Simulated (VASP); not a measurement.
# Hf2Cu (I4/mmm) in VASP: a series of runs

The runs below take Hf2Cu through single point, with r2SCAN.

All numbers are computed with VASP 6.6.1; they aren't measurements. Logs are shortened: lines on timing, memory, paths and dates and some standing lists are left out, and cuts for length are marked.

### 1 The cell of the first run

Symmetry: I4/mmm, No. 139, tetragonal system. Conventional cell: a = 3.203 Å, b = 3.203 Å, c = 11.279 Å, α = 90.00°, β = 90.00°, γ = 90.00°. Within 3.9 Å of Hf (site symmetry 4mm) lie 5 Cu at 2.87 to 3.88 Å and 9 Hf at 3.10 to 3.53 Å. Cu (site symmetry 4/mmm) has 10 Hf at 2.87 to 3.88 Å and 4 Cu at 3.20 Å within 3.9 Å.

### 2 Single point, r2SCAN

File POSCAR:

```
Hf2Cu
1.0
   -1.6014290100      1.6014290100      5.6396452100
    1.6014290100     -1.6014290100      5.6396452100
    1.6014290100      1.6014290100     -5.6396452100
Hf Cu
2 1
Direct
    0.3436142157      0.3436142157      0.0000000000
    0.6563857843      0.6563857843      0.0000000000
    0.0000000000      0.0000000000      0.0000000000
```

File INCAR.step1:

```
PREC = Accurate
ENCUT = 520
ISMEAR = -1
SIGMA = 0.1
LREAL = False
LASPH = True
NELM = 60
NBANDS = 22
GGA = PE
ALGO = Normal
EDIFF = 1E-4
LWAVE = True
LCHARG = False
```

File INCAR.step2:

```
PREC = Accurate
ENCUT = 520
EDIFF = 1E-6
ISMEAR = -1
SIGMA = 0.1
LREAL = False
LASPH = True
NELM = 60
ALGO = Normal
ISIF = 2
LWAVE = False
LCHARG = False
METAGGA = R2SCAN
LMIXTAU = True
NBANDS = 22
ISTART = 1
```

File KPOINTS:

```
regular mesh
0
Gamma
  13 13 13
```

Potentials or basis: VASP PAW PBE potentials, release 64 (Hf_pv, Cu).

Started as:

```sh
$ cat potpaw_PBE.64/Hf_pv/POTCAR potpaw_PBE.64/Cu/POTCAR > POTCAR
$ cp INCAR.step1 INCAR
$ mpirun -np 1 vasp_std > vasp.out
$ cp INCAR.step2 INCAR
$ mpirun -np 1 vasp_std > vasp.out
```

OUTCAR:

```text
PREC = Accurate
   ENCUT = 520
   EDIFF = 1E-6
   ISMEAR = -1
   LREAL = False
   LASPH = True
   NELM = 60
   ISIF = 2
   METAGGA = R2SCAN
   ISTART = 1

 ion  position               nearest neighbor table
   1  0.344  0.344  0.000-   3 2.87   3 2.87   3 2.87   3 2.87   2 3.10   2 3.10   2 3.10   2 3.10
                             2 3.53
   2  0.656  0.656  0.000-   3 2.87   3 2.87   3 2.87   3 2.87   1 3.10   1 3.10   1 3.10   1 3.10
                             1 3.53
   3  0.000  0.000  0.000-   2 2.87   2 2.87   2 2.87   1 2.87   2 2.87   1 2.87   1 2.87   1 2.87

  LATTYP: Found a body centered tetragonal cell.
 ALAT       =     3.2028580200
 C/A-ratio  =     3.5216329758

  Lattice vectors:

 A1 = (  -1.6014290100,   1.6014290100,   5.6396452100)
 A2 = (   1.6014290100,  -1.6014290100,   5.6396452100)
 A3 = (   1.6014290100,   1.6014290100,  -5.6396452100)

Analysis of symmetry for initial positions (statically):
=====================================================================
 Subroutine PRICEL returns:
 Original cell was already a primitive cell.

 Routine SETGRP: Setting up the symmetry group for a
 body centered tetragonal supercell.

 Subroutine GETGRP returns: Found 16 space group operations
 (whereof 16 operations were pure point group operations)
 out of a pool of 16 trial point group operations.

The static configuration has the point symmetry D_4h.

Analysis of symmetry for dynamics (positions and initial velocities):
=====================================================================
 Subroutine PRICEL returns:
 Original cell was already a primitive cell.

 Routine SETGRP: Setting up the symmetry group for a
 body centered tetragonal supercell.

 Subroutine GETGRP returns: Found 16 space group operations
 (whereof 16 operations were pure point group operations)
 out of a pool of 16 trial point group operations.

The dynamic configuration has the point symmetry D_4h.

 Subroutine INISYM returns: Found 16 space group operations
 (whereof 16 operations are pure point group operations),
 and found     1 'primitive' translations

----------------------------------------------------------------------------------------

                                     Primitive cell

  volume of cell :      57.8532

  direct lattice vectors                    reciprocal lattice vectors
    -1.601429010  1.601429010  5.639645210     0.000000000  0.312221146  0.088658059
     1.601429010 -1.601429010  5.639645210     0.312221146  0.000000000  0.088658059
     1.601429010  1.601429010 -5.639645210     0.312221146  0.312221146  0.000000000

  length of vectors
     6.077396469  6.077396469  6.077396469     0.324564778  0.324564778  0.441547378

  position of ions in fractional coordinates (direct lattice)
     0.343614216  0.343614216  0.000000000
     0.656385784  0.656385784  0.000000000
     0.000000000  0.000000000  0.000000000

  ion indices of the primitive-cell ions
   primitive index   ion index
                 1           1
                 2           2
                 3           3

----------------------------------------------------------------------------------------

 KPOINTS: regular mesh

Automatic generation of k-mesh.
 Grid dimensions read from file:
 generate k-points for:   13   13   13

 Generating k-lattice:

  Cartesian coordinates                     Fractional coordinates (reciprocal lattice)
     0.000000000  0.024017011  0.006819851     0.076923077  0.000000000  0.000000000
     0.024017011  0.000000000  0.006819851     0.000000000  0.076923077  0.000000000
     0.024017011  0.024017011  0.000000000     0.000000000  0.000000000  0.076923077

  Length of vectors
     0.024966521  0.024966521  0.033965183

  Shift w.r.t. Gamma in fractional coordinates (k-lattice)
     0.000000000  0.000000000  0.000000000

 Subroutine IBZKPT returns following result:
 ===========================================

 Found    196 irreducible k-points:

 Following reciprocal coordinates:
            Coordinates               Weight
  0.000000  0.000000  0.000000      1.000000
  0.076923 -0.000000  0.000000      8.000000
  0.153846 -0.000000  0.000000      8.000000
  0.230769 -0.000000  0.000000      8.000000
  0.307692 -0.000000  0.000000      8.000000
  0.384615 -0.000000  0.000000      8.000000
[... 16 lines left out ...]
  0.384615  0.153846  0.000000     16.000000
  0.461538  0.153846  0.000000     16.000000
 [... further k-points ...]
   k-points           NKPTS =    196   k-points in BZ     NKDIM =    196   number of bands    NBANDS=     22
   number of dos      NEDOS =    301   number of ions     NIONS =      3
   total plane-waves  NPLWV = 110592
   dimension x,y,z NGX =    48 NGY =   48 NGZ =   48
   dimension x,y,z NGXF=    96 NGYF=   96 NGZF=   96
   ions per type =               2   1
   NGX,Y,Z   is equivalent  to a cutoff of  13.13, 13.13, 13.13 a.u.
   NGXF,Y,Z  is equivalent  to a cutoff of  26.26, 26.26, 26.26 a.u.
 SYSTEM =  unknown system
   PREC   = accura    normal or accurate (medium, high low for compatibility)
   ISTART =      1    job   : 0-new  1-cont  2-samecut
   ICHARG =      0    charge: 1-file 2-atom 10-const
   ISPIN  =      1    spin polarized calculation?
   LNONCOLLINEAR =      F non collinear calculations
   LSORBIT =      F    spin-orbit coupling
   LASPH  =      T    aspherical Exc in radial PAW
   ENCUT  =  520.0 eV  38.22 Ry    6.18 a.u.  11.30 11.30 11.30*2*pi/ulx,y,z
   NELM   =     60;   NELMIN=  2; NELMDL=  0     # of ELM steps
   EDIFF  = 0.1E-05   stopping-criterion for ELM
   LREAL  =      F    real-space projection
   EDIFFG = 0.1E-04   stopping-criterion for IOM
   NSW    =      0    number of steps for IOM
   IBRION =     -1    ionic relax: 0-MD 1-quasi-New 2-CG
   NFREE  =      0    steps in history (QN), initial steepest desc. (CG)
   ISIF   =      2    stress and relaxation
   ISYM   =      2    0-nonsym 1-usesym 2-fastsym
   POTIM  = 0.5000    time-step for ionic-motion
   TEBEG  =    0.0;   TEEND  =   0.0 temperature during run
   PSTRESS=    0.0 pullay stress
   NELECT =      31.0000    total number of electrons
   NUPDOWN=      -1.0000    fix difference up-down
   EMIN   =  10.00;   EMAX   =-10.00  energy-range for DOS
   EFERMI =   0.00;   METHOD = LEGACY
   ISMEAR =    -1;   SIGMA  =   0.10  broadening in eV -4-tet -1-fermi 0-gaus
   EFERMI_NEDOS =   21; number of points for ismear=-14 and -15
   IALGO  =     38    algorithm
   IMIX   =      4    mixing-type and parameters
     AMIX     =   0.40;   BMIX     =  1.00
     AMIX_MAG =   1.60;   BMIX_MAG =  1.00
  volume/ion in A,a.u.               =      19.28       130.14
  Fermi-wavevector in a.u.,A,eV,Ry     =   1.329698  2.512765 24.056416  1.768097
  Thomas-Fermi vector in A             =   2.458841
   LORBIT       =      0    0 simple, 1 ext, 2 COOP (PROOUT), +10 PAW based schemes
   METAGGA = R2SCAN    functional components
   LHFCALC =     F    Hartree Fock is set to
   AEXX    =    0.0000 exact exchange contribution
   IVDW    =     0    specifies the selected vdW correction
   LEPSILON=     F    determine dielectric tensor
   LRPA    =     F    only Hartree local field effects (RPA)
 non-spin polarized calculation
  energy-cutoff  :      520.00
  volume of cell :       57.85
 maximum number of plane-waves:      1579
 NGX is ok and might be reduce to    48
   NGX = 23   NGY = 23   NGZ = 23

 number of electron      31.0000003 magnetization

 Free energy of the ion-electron system (eV)
  ---------------------------------------------------
  ext. energy  EPLUGINS =         0.00000000
  ---------------------------------------------------
  free energy    TOTEN  =      -101.58448962 eV

  energy without entropy =     -101.53427782  energy(sigma->0) =     -101.55938372

 E-fermi :   5.0745     XC(G=0): -12.3977

 val. band max:        5.0601530011   @ k =   0.4615   0.2308   0.1538
 cond. band min:       5.0753296512   @ k =  -0.2308   0.2308   0.2308
 fundamental gap:      0.0151766501
 Fermi energy:         5.0744799795

 k-point     1 :       0.0000    0.0000    0.0000
  band No.  band energies     occupation
      1     -26.8809      2.00000
      2     -26.5111      2.00000
      3     -26.5111      2.00000
      4     -26.3724      2.00000
      5     -26.3216      2.00000
      6     -26.3216      2.00000
[... 14 lines left out ...]
     21       8.6512      0.00000
     22       8.9378      0.00000

 k-point     2 :       0.0769   -0.0000    0.0000
  band No.  band energies     occupation
      1     -26.8757      2.00000
      2     -26.5457      2.00000
      3     -26.5063      2.00000
      4     -26.3628      2.00000
      5     -26.3437      2.00000
      6     -26.3223      2.00000
[... 14 lines left out ...]
     21       9.0870      0.00000
     22       9.3464      0.00000

 k-point     3 :       0.1538   -0.0000    0.0000
  band No.  band energies     occupation
      1     -26.8632      2.00000
      2     -26.6255      2.00000
      3     -26.4927      2.00000
      4     -26.4020      2.00000
      5     -26.3524      2.00000
      6     -26.3248      2.00000
[... 14 lines left out ...]
     21       9.5779      0.00000
     22      10.1114      0.00000

 k-point     4 :       0.2308   -0.0000    0.0000
  band No.  band energies     occupation
      1     -26.8547      2.00000
      2     -26.7225      2.00000
      3     -26.4719      2.00000
      4     -26.4706      2.00000
      5     -26.3553      2.00000
      6     -26.3299      2.00000
[... 14 lines left out ...]
     21       9.9884      0.00000
     22      10.1078      0.00000

 k-point     5 :       0.3077   -0.0000    0.0000
  band No.  band energies     occupation
      1     -26.8674      2.00000
      2     -26.8157      2.00000
      3     -26.5149      2.00000
      4     -26.4465      2.00000
      5     -26.3718      2.00000
      6     -26.3386      2.00000
[... 417 lines left out ...]
 k-point    22 :       0.3077    0.1538    0.0000
  band No.  band energies     occupation
      1     -26.8407      2.00000
      2     -26.7972      2.00000
      3     -26.5617      2.00000
      4     -26.5126      2.00000
      5     -26.4102      2.00000
      6     -26.3664      2.00000
[... 14 lines left out ...]
     21       9.0343      0.00000
     22      10.0437      0.00000

 k-point    23 :       0.3846    0.1538    0.0000
  band No.  band energies     occupation
      1     -26.8787      2.00000
      2     -26.8674      2.00000
      3     -26.5416      2.00000
      4     -26.5043      2.00000
      5     -26.4227      2.00000
      6     -26.3936      2.00000
[... 14 lines left out ...]
     21       9.4566      0.00000
     22      10.5497      0.00000

 k-point    24 :       0.4615    0.1538    0.0000
  band No.  band energies     occupation
      1     -26.9136      2.00000
      2     -26.9012      2.00000
      3     -26.5261      2.00000
      4     -26.4821      2.00000
      5     -26.4347      2.00000
      6     -26.4171      2.00000
[... 14 lines left out ...]
     21       9.8478      0.00000
     22      10.7413      0.00000

 [... further k-points ...]

------------------------ aborting loop because EDIFF is reached ----------------------------------------

  FORCE on cell =-STRESS in cart. coord.  units (eV):
  Direction    XX          YY          ZZ          XY          YZ          ZX
  --------------------------------------------------------------------------------------
  -------------------------------------------------------------------------------------
  Total       -1.9270151     -1.9270151     -1.8671630      0.0000000      0.0000000     -0.0000000
  in kB      -53.3664775    -53.3664775    -51.7089418      0.0000000      0.0000000     -0.0000000
  external PRESSURE =     -52.8139656 kB  Pullay stress =       0.0000000 kB

 VOLUME and BASIS-vectors are now :
 -----------------------------------------------------------------------------
  energy-cutoff  :      520.00
  volume of cell :       57.85
      direct lattice vectors                 reciprocal lattice vectors
    -1.601429010  1.601429010  5.639645210     0.000000000  0.312221146  0.088658059
     1.601429010 -1.601429010  5.639645210     0.312221146  0.000000000  0.088658059
     1.601429010  1.601429010 -5.639645210     0.312221146  0.312221146  0.000000000

 POSITION                                       TOTAL-FORCE (eV/Angst)
 -----------------------------------------------------------------------------------
      0.00000      0.00000      3.87572         0.000000      0.000000     -0.040240
      0.00000      0.00000      7.40357        -0.000000     -0.000000      0.040240
      0.00000      0.00000      0.00000        -0.000000     -0.000000      0.000000
 -----------------------------------------------------------------------------------
    total drift:                               -0.000000     -0.000000      0.000000

  FREE ENERGIE OF THE ION-ELECTRON SYSTEM (eV)
  ---------------------------------------------------
  free  energy   TOTEN  =      -101.5844896227 eV

  energy  without entropy=     -101.5342778157  energy(sigma->0) =     -101.55938372
```

Wall time 26 min (1 thread of Intel Xeon 6975P-C (Granite Rapids), shared host); peak memory 0.52 GiB.

What came out:

```
Free energy            : -101.5845 eV
Pressure               : -5.3 GPa
Largest force          : 0.040 eV/Å
Band gap on the k mesh : zero (an odd number of electrons rules out a gap without spin polarisation)
```

Forces in eV/Å, atoms in the order of the input:
```
Hf   0.000  0.000 -0.040
Hf   0.000  0.000  0.040
Cu   0.000  0.000  0.000
```

Caveat: the cell stands under tension; the PAW data sets were made with another functional, which shifts forces and pressure a little; spin-orbit coupling is left out, which moves the levels of the heavy elements.

### 3 Single point, r2SCAN

This run uses another cell than the first one, of 19.66 Å³/atom.

File POSCAR:

```
Hf2Cu
1.0
   -1.6116294700      1.6116294700      5.6755674900
    1.6116294700     -1.6116294700      5.6755674900
    1.6116294700      1.6116294700     -5.6755674900
Hf Cu
2 1
Direct
    0.3433867544      0.3433867544      0.0000000000
    0.6566132456      0.6566132456      0.0000000000
    0.0000000000      0.0000000000      0.0000000000
```

File INCAR.step1:

```
SYSTEM = Hf2Cu
PREC     = Accurate       ! precision mode
ENCUT    = 520            ! plane-wave cutoff, eV
ISMEAR   = -1             ! smearing method
SIGMA    = 0.1            ! smearing width, eV
LREAL    = .False.        ! projectors in reciprocal space
LASPH    = .True.         ! aspherical terms in the spheres
NELM     = 100            ! most SCF steps
NBANDS   = 22             ! bands
GGA      = PE             ! functional
ALGO     = Normal         ! electronic algorithm
EDIFF    = 1E-4           ! SCF threshold, eV
LWAVE    = .True.         ! write WAVECAR
LCHARG   = .False.        ! write CHGCAR
```

File INCAR.step2:

```
SYSTEM = Hf2Cu
PREC     = Accurate       ! precision mode
ENCUT    = 520            ! plane-wave cutoff, eV
EDIFF    = 1E-6           ! SCF threshold, eV
ISMEAR   = -1             ! smearing method
SIGMA    = 0.1            ! smearing width, eV
LREAL    = .False.        ! projectors in reciprocal space
LASPH    = .True.         ! aspherical terms in the spheres
NELM     = 100            ! most SCF steps
ALGO     = Normal         ! electronic algorithm
ISIF     = 2              ! what is computed and relaxed
LWAVE    = .False.        ! write WAVECAR
LCHARG   = .False.        ! write CHGCAR
METAGGA  = R2SCAN         ! meta-GGA
LMIXTAU  = .True.       
NBANDS   = 22             ! bands
ISTART   = 1
```

File KPOINTS:

```
Automatic mesh
0
Gamma
  13 13 13
  0 0 0
```

Potentials or basis: VASP PAW PBE potentials, release 64 (Hf_pv, Cu).

Started as:

```sh
$ cat potpaw_PBE.64/Hf_pv/POTCAR potpaw_PBE.64/Cu/POTCAR > POTCAR
$ cp INCAR.step1 INCAR
$ mpirun -np 1 vasp_std > vasp.out
$ cp INCAR.step2 INCAR
$ mpirun -np 1 vasp_std > vasp.out
```

Run time: 24 min. Hardware: 1 thread of Intel Xeon 6975P-C (Granite Rapids), shared host; peak memory 0.52 GiB.

The run converged. Its results:

```
Free energy            : -101.5415 eV
Pressure               : -7.2 GPa
Largest force          : 0.043 eV/Å
Band gap on the k mesh : zero (an odd number of electrons rules out a gap without spin polarisation)
```

Forces on the atoms (eV/Å):
```
Hf   0.000  0.000 -0.043
Hf   0.000  0.000  0.043
Cu   0.000  0.000  0.000
```

Stress tensor (GPa, compression positive):
```
-7.33  0.00  0.00
 0.00 -7.33  0.00
 0.00  0.00 -7.08
```

Levels at points of the mesh, in eV from the Fermi level:
```csv
k point,band 12,band 13,band 14,band 15,band 16,band 17,band 18,band 19
"(0.00, 0.00, 0.00)",-3.09,-2.97,-1.48,-1.16,0.87,2.58,2.58,2.91
```

Caveat: the cell stands under tension; the PAW data sets were made with another functional, which shifts forces and pressure a little; spin-orbit coupling is left out, which moves the levels of the heavy elements.
